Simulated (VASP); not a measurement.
# Sc4Ga7 (a cell with a defect) in VASP: notebook, part 2 of 2

VASP 6.6.1. The steps go on from the part before.

### 4 Single point, PBE

File INCAR:

```
  ALGO = Fast
  EDIFF = 1E-6
  ENCUT = 520
  GGA = PE
  ISIF = 2
  ISMEAR = -1
  LASPH = T
  LCHARG = F
  LREAL = F
  LWAVE = F
  NBANDS = 78
  NELM = 100
  PREC = Accurate
  SIGMA = 0.1
```

File KPOINTS:

```
k-points
0
Gamma
  3 2 3
```

File POSCAR:

```
Sc4Ga7
1.0
   -2.1021852500      3.3584190000      4.0185251300
    8.4087420000      0.0000000000     -0.0000005200
    2.1021852500      3.3584190000     -4.0185251300
Ga Sc
7 4
Direct
    0.2164162238      0.0463349003      0.8717437110
    0.7758248941      0.3879931478      0.1371683923
    0.3750800567      0.4027542420      0.7311997136
    0.2259373641      0.6168906219      0.8590451827
    0.6248306103      0.5997053274      0.2649591985
    0.7991635701      0.9506129338      0.1346094344
    0.5351012313      1.0235239141      0.4415583219
    0.8102563849      0.2996485001      0.6948017987
    0.2003444603      0.2454258977      0.2992924224
    0.7932812858      0.7529989404      0.7078003244
    0.1888100348      0.7030578987      0.3012390031
```

The run is started by

```
$ cat potpaw_PBE.64/Ga_d/POTCAR potpaw_PBE.64/Sc_sv/POTCAR > POTCAR
$ mpirun -np 1 vasp_std > vasp.out
```

Wall time 3 min (1 thread of Intel Xeon 6975P-C (Granite Rapids), shared host); peak memory 0.4 GiB.

The run converged. Its results:

```
Free energy            : -50.4968 eV
Pressure               : -4.4 GPa
Largest force          : 0.211 eV/Å
Band gap on the k mesh : none (metal or under the smearing width)
```

Forces on the atoms (eV/Å):
```
Ga  -0.028  0.051  0.032
Ga   0.024 -0.032 -0.050
Ga  -0.004 -0.015 -0.013
Ga   0.016  0.016  0.030
Ga   0.008  0.008 -0.037
Ga  -0.022  0.000 -0.027
Ga  -0.003 -0.045  0.206
Sc  -0.028  0.026 -0.028
Sc  -0.025  0.002 -0.027
Sc   0.029  0.012 -0.057
Sc   0.034 -0.023 -0.030
```

Stress tensor (GPa, compression positive):
```
-3.30  0.24 -0.31
 0.24 -3.72  0.26
-0.31  0.26 -6.18
```

Levels at points of the mesh, in eV from the Fermi level:
| k point | band 66 | band 67 | band 68 | band 69 | band 70 | band 71 |
| --- | --- | --- | --- | --- | --- | --- |
| (0.00, 0.00, 0.00) | -0.97 | -0.54 | -0.40 | -0.25 | 0.23 | 0.64 |
| (0.00, 0.50, 0.00) | -0.97 | -0.64 | -0.48 | -0.33 | 0.68 | 0.74 |

Caveat: the k mesh is coarse (spacing up to 0.42 Å⁻¹), so the values aren't converged.

### 5 Single point, PBE

File INCAR:

```
PREC = Accurate
ENCUT = 520
EDIFF = 1E-6
ISMEAR = -1
SIGMA = 0.1
LREAL = False
LASPH = True
NELM = 100
ALGO = Fast
ISIF = 2
LWAVE = False
LCHARG = False
GGA = PE
NBANDS = 78
```

File KPOINTS:

```
Automatic mesh
0
Gamma
  3 2 3
```

File POSCAR:

```
Sc4Ga7
1.0
   -2.1021852500      3.3584190000      4.0185251300
    8.4087420000      0.0000000000     -0.0000005200
    2.1021852500      3.3584190000     -4.0185251300
Ga Sc
7 4
Direct
    0.2230490989      0.0479229265      0.8700384522
    0.7838115002      0.3982307173      0.1294798432
    0.3742512098      0.4058386024      0.7253334460
    0.2198098569      0.6157564950      0.8597037475
    0.6202860265      0.5973025522      0.2686614217
    0.8112027437      0.9440503242      0.1344856888
    0.5672918802      1.0446579860      0.3859560618
    0.8056916646      0.2950097216      0.6933449357
    0.2001902716      0.2409863735      0.2997765282
    0.7886738290      0.7572467944      0.7084487754
    0.1892078761      0.7090326424      0.3001616755
```

The run is started by

```
$ cat potpaw_PBE.64/Ga_d/POTCAR potpaw_PBE.64/Sc_sv/POTCAR > POTCAR
$ mpirun -np 1 vasp_std > vasp.out
```

It took 3.1 min on 1 thread of Intel Xeon 6975P-C (Granite Rapids), shared host; peak memory 0.4 GiB.

It converged, with:

- Free energy: -50.5861 eV
- Pressure: -4.5 GPa
- Largest force: 0.166 eV/Å
- Band gap on the k mesh: none (metal or under the smearing width)

Forces on the atoms (eV/Å):
```
Ga  -0.015  0.020  0.028
Ga   0.050 -0.012  0.002
Ga   0.002 -0.015 -0.012
Ga   0.011  0.000 -0.010
Ga   0.002  0.009 -0.058
Ga  -0.057  0.013  0.015
Ga  -0.003 -0.033  0.163
Sc  -0.030  0.022 -0.040
Sc  -0.031  0.000 -0.019
Sc   0.039  0.021 -0.038
Sc   0.033 -0.024 -0.032
```

Stress tensor (GPa, compression positive):
```
-3.74  0.27 -0.09
 0.27 -3.74  0.20
-0.09  0.20 -6.10
```

Levels at points of the mesh, in eV from the Fermi level:
```csv
k point,band 64,band 65,band 66,band 67,band 68,band 69,band 70,band 71,band 72,band 73
"(0.00, 0.00, 0.00)",-1.30,-1.16,-1.06,-0.57,-0.42,-0.11,0.21,0.75,1.44,1.52
"(0.00, 0.50, 0.00)",-1.27,-1.15,-0.97,-0.62,-0.39,-0.32,0.68,0.75,1.35,1.57
```

Caveat: the k mesh is coarse (spacing up to 0.42 Å⁻¹), so the values aren't converged.

### 6 Single point, PBE

File INCAR:

```
SYSTEM = Sc4Ga7
ALGO = Fast ; EDIFF = 1E-6
ENCUT = 520 ; GGA = PE
ISIF = 2 ; ISMEAR = -1
LASPH = .TRUE. ; LCHARG = .FALSE.
LREAL = .FALSE. ; LWAVE = .FALSE.
NBANDS = 78 ; NELM = 100
PREC = Accurate ; SIGMA = 0.1
```

File KPOINTS:

```
k-points
0
G
  3 2 3
  0 0 0
```

File POSCAR:

```
Sc4Ga7
1.0
   -2.1021852500      3.3584190000      4.0185251300
    8.4087420000      0.0000000000     -0.0000005200
    2.1021852500      3.3584190000     -4.0185251300
Ga Sc
7 4
Direct
    0.2290700190      0.0515319301      0.8599203661
    0.7942116257      0.4113897119      0.1214873982
    0.3713803473      0.4101640371      0.7194174359
    0.2134378015      0.6157194892      0.8608182696
    0.6129075090      0.5927107537      0.2772935052
    0.8269115492      0.9356681857      0.1348886312
    0.5950551843      1.0617604232      0.3369568725
    0.7962295600      0.2850824025      0.6956212186
    0.2049014776      0.2366359778      0.2944778434
    0.7866093635      0.7643758668      0.7074225009
    0.1911710882      0.7180849880      0.2990595828
```

Potentials or basis: VASP PAW PBE potentials, release 64 (Ga_d, Sc_sv).

The run is started by

```
$ cat potpaw_PBE.64/Ga_d/POTCAR potpaw_PBE.64/Sc_sv/POTCAR > POTCAR
$ mpirun -np 1 vasp_std > vasp.out
```

Wall time 5.2 min (1 thread of Intel Xeon Platinum 8559C (Emerald Rapids), shared host); peak memory 0.4 GiB.

The run converged. Its results:

```
Free energy            : -50.6315 eV
Pressure               : -4.7 GPa
Largest force          : 0.019 eV/Å
Band gap on the k mesh : none (metal or under the smearing width)
```

Forces on the atoms (eV/Å):
```
Ga  -0.006 -0.009  0.006
Ga  -0.001  0.003 -0.005
Ga  -0.010 -0.004  0.000
Ga   0.005 -0.004 -0.003
Ga  -0.007  0.008 -0.001
Ga  -0.001 -0.004  0.019
Ga   0.016  0.009 -0.003
Sc  -0.002  0.010  0.001
Sc   0.004 -0.001 -0.006
Sc   0.003 -0.017 -0.003
Sc  -0.002  0.010 -0.004
```

Stress tensor (GPa, compression positive):
```
-3.95  0.14  0.09
 0.14 -3.81  0.23
 0.09  0.23 -6.22
```

Levels at points of the mesh, in eV from the Fermi level:
| k point | band 64 | band 65 | band 66 | band 67 | band 68 | band 69 | band 70 | band 71 | band 72 | band 73 |
| --- | --- | --- | --- | --- | --- | --- | --- | --- | --- | --- |
| (0.00, 0.00, 0.00) | -1.34 | -1.28 | -1.05 | -0.60 | -0.44 | -0.01 | 0.20 | 0.88 | 1.43 | 1.55 |
| (0.00, 0.50, 0.00) | -1.33 | -1.19 | -0.92 | -0.65 | -0.36 | -0.27 | 0.68 | 0.80 | 1.41 | 1.59 |

Caveat: the k mesh is coarse (spacing up to 0.42 Å⁻¹), so the values aren't converged.
